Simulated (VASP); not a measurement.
# GaAs, elastic tensor: which settings are enough?

GaAs, F-43m (no. 216), 2 atoms in the cell. PBEsol, elastic tensor by finite differences; PAW potentials As, Ga_d (PBE set). VASP 6.6.1.

Wanted: bulk modulus within 1.5 %; shear modulus within 3 %; lowest eigenvalue of the elastic tensor within 5 %.

Geometry: relaxed with this functional.

POSCAR:
```
GaAs
1.0
    0.0000000000      2.8316307741      2.8316307741
    2.8316307741      0.0000000000      2.8316307741
    2.8316307741      2.8316307741      0.0000000000
As Ga
1 1
Direct
    0.7500000000      0.7500000000      0.7500000000
    0.0000000000      0.0000000000      0.0000000000
```

The series start from Plane-wave cutoff (eV): 430; k mesh: 8x8x8; SCF threshold (eV): 1e-7; Precision mode: Accurate; Projectors in real space: False. Each series keeps the choices made before it, and each single choice may use up half of a tolerance.

## Plane-wave cutoff (eV)

| Plane-wave cutoff (eV) | Bulk modulus (GPa) | Shear modulus (GPa) | Lowest eigenvalue of the elastic tensor (GPa) | Time (s) |
|---|---|---|---|---|
| 280 | 76.57 | 48.09 | 59.6 | 100 |
| 340 | 68.47 | 42.71 | 54.46 | 88 |
| 430 | 70.13 | 43.74 | 55.3 | 188 |
| 510 | 69.5 | 43.27 | 54.87 | 214 |
| 630 (reference) | 69.44 | 43.24 | 54.86 | 307 |

Chosen: 510, the loosest value from which every tighter one stays within half of the tolerance.

## k mesh

| k mesh | Bulk modulus (GPa) | Shear modulus (GPa) | Lowest eigenvalue of the elastic tensor (GPa) | Time (s) |
|---|---|---|---|---|
| 4x4x4 | 71.15 | 43.07 | 53.38 | 70 |
| 6x6x6 | 69.82 | 43.38 | 54.68 | 132 |
| 8x8x8 | 69.5 | 43.27 | 54.87 | 214 |
| 10x10x10 (reference) | 69.4 | 43.19 | 54.9 | 369 |

Chosen: 6x6x6.

## SCF threshold (eV)

| SCF threshold (eV) | Bulk modulus (GPa) | Shear modulus (GPa) | Lowest eigenvalue of the elastic tensor (GPa) | Time (s) |
|---|---|---|---|---|
| 0.001 | 113.5 | 44.71 | 57.93 | 67 |
| 0.0001 | 67.7 | 45.73 | 57.96 | 77 |
| 1e-5 | 71.18 | 44.92 | 56.5 | 90 |
| 1e-7 (reference) | 69.82 | 43.38 | 54.68 | 132 |

Chosen: 1e-7; the next looser run is off by more than half of the tolerance, so convergence isn't shown beyond this value.

## Precision mode

| Precision mode | Bulk modulus (GPa) | Shear modulus (GPa) | Lowest eigenvalue of the elastic tensor (GPa) | Time (s) |
|---|---|---|---|---|
| Accurate | 69.82 | 43.38 | 54.68 | 132 |
| Normal | 69.99 | 43.48 | 54.89 | 71 |
| Single | 69.89 | 43.48 | 55.11 | 108 |

Chosen: Normal, the fastest of those that stay within half of the tolerance.

## Projectors in real space

| Projectors in real space | Bulk modulus (GPa) | Shear modulus (GPa) | Lowest eigenvalue of the elastic tensor (GPa) | Time (s) |
|---|---|---|---|---|
| False | 69.99 | 43.48 | 54.89 | 71 |
| Auto | 68.64 | 46.53 | 57.11 | 81 |

Chosen: False; no other choice that stays within half of the tolerance saves 30 % of the time.

## All choices together

| Input | Bulk modulus (GPa) | Shear modulus (GPa) | Lowest eigenvalue of the elastic tensor (GPa) | Time (s) |
|---|---|---|---|---|
| program defaults, k mesh 4x4x4 (naive) | 74.95 | 45.11 | 54.5 | 8.4 |
| chosen settings | 69.99 | 43.48 | 54.89 | 71 |
| reference settings throughout | 69.34 | 43.16 | 54.88 | 540 |

The chosen settings stay within the tolerance of the reference run, but the reference itself isn't shown to be converged in: SCF threshold (eV).

## The input

INCAR:
```
PREC = Normal ; ENCUT = 510
EDIFF = 1E-7 ; ISMEAR = 0
SIGMA = 0.02 ; LREAL = F
LASPH = T ; ALGO = Normal
NELM = 120 ; LWAVE = F
LCHARG = F ; GGA = PS
IBRION = 6 ; NFREE = 2
POTIM = 0.015 ; NSW = 1
ISIF = 3 ; KPAR = 2
```

KPOINTS:
```
Automatic mesh
0
Gamma
  6 6 6
  0 0 0
```

Commands:
```
cat potpaw_PBE.64/As/POTCAR potpaw_PBE.64/Ga_d/POTCAR > POTCAR
mpirun -np 2 vasp_std > vasp.out
```

Limits: the cell was relaxed beforehand at a higher cutoff and on a dense mesh; whether these settings would do for relaxing it wasn't tried.

The chosen input took VASP 6.6.1 71 s on 2 cores (Intel Xeon Platinum 8559C (Emerald Rapids)), a shared host.

## An input that fails: cutoff far too low

It runs to its end, but against the unchanged starting input it is off by 590 % in the bulk modulus, 418 % in the shear modulus, 327 % in the lowest eigenvalue of the elastic tensor.

Changes against the starting input:
```
- ENCUT = 430
+ ENCUT = 170
```
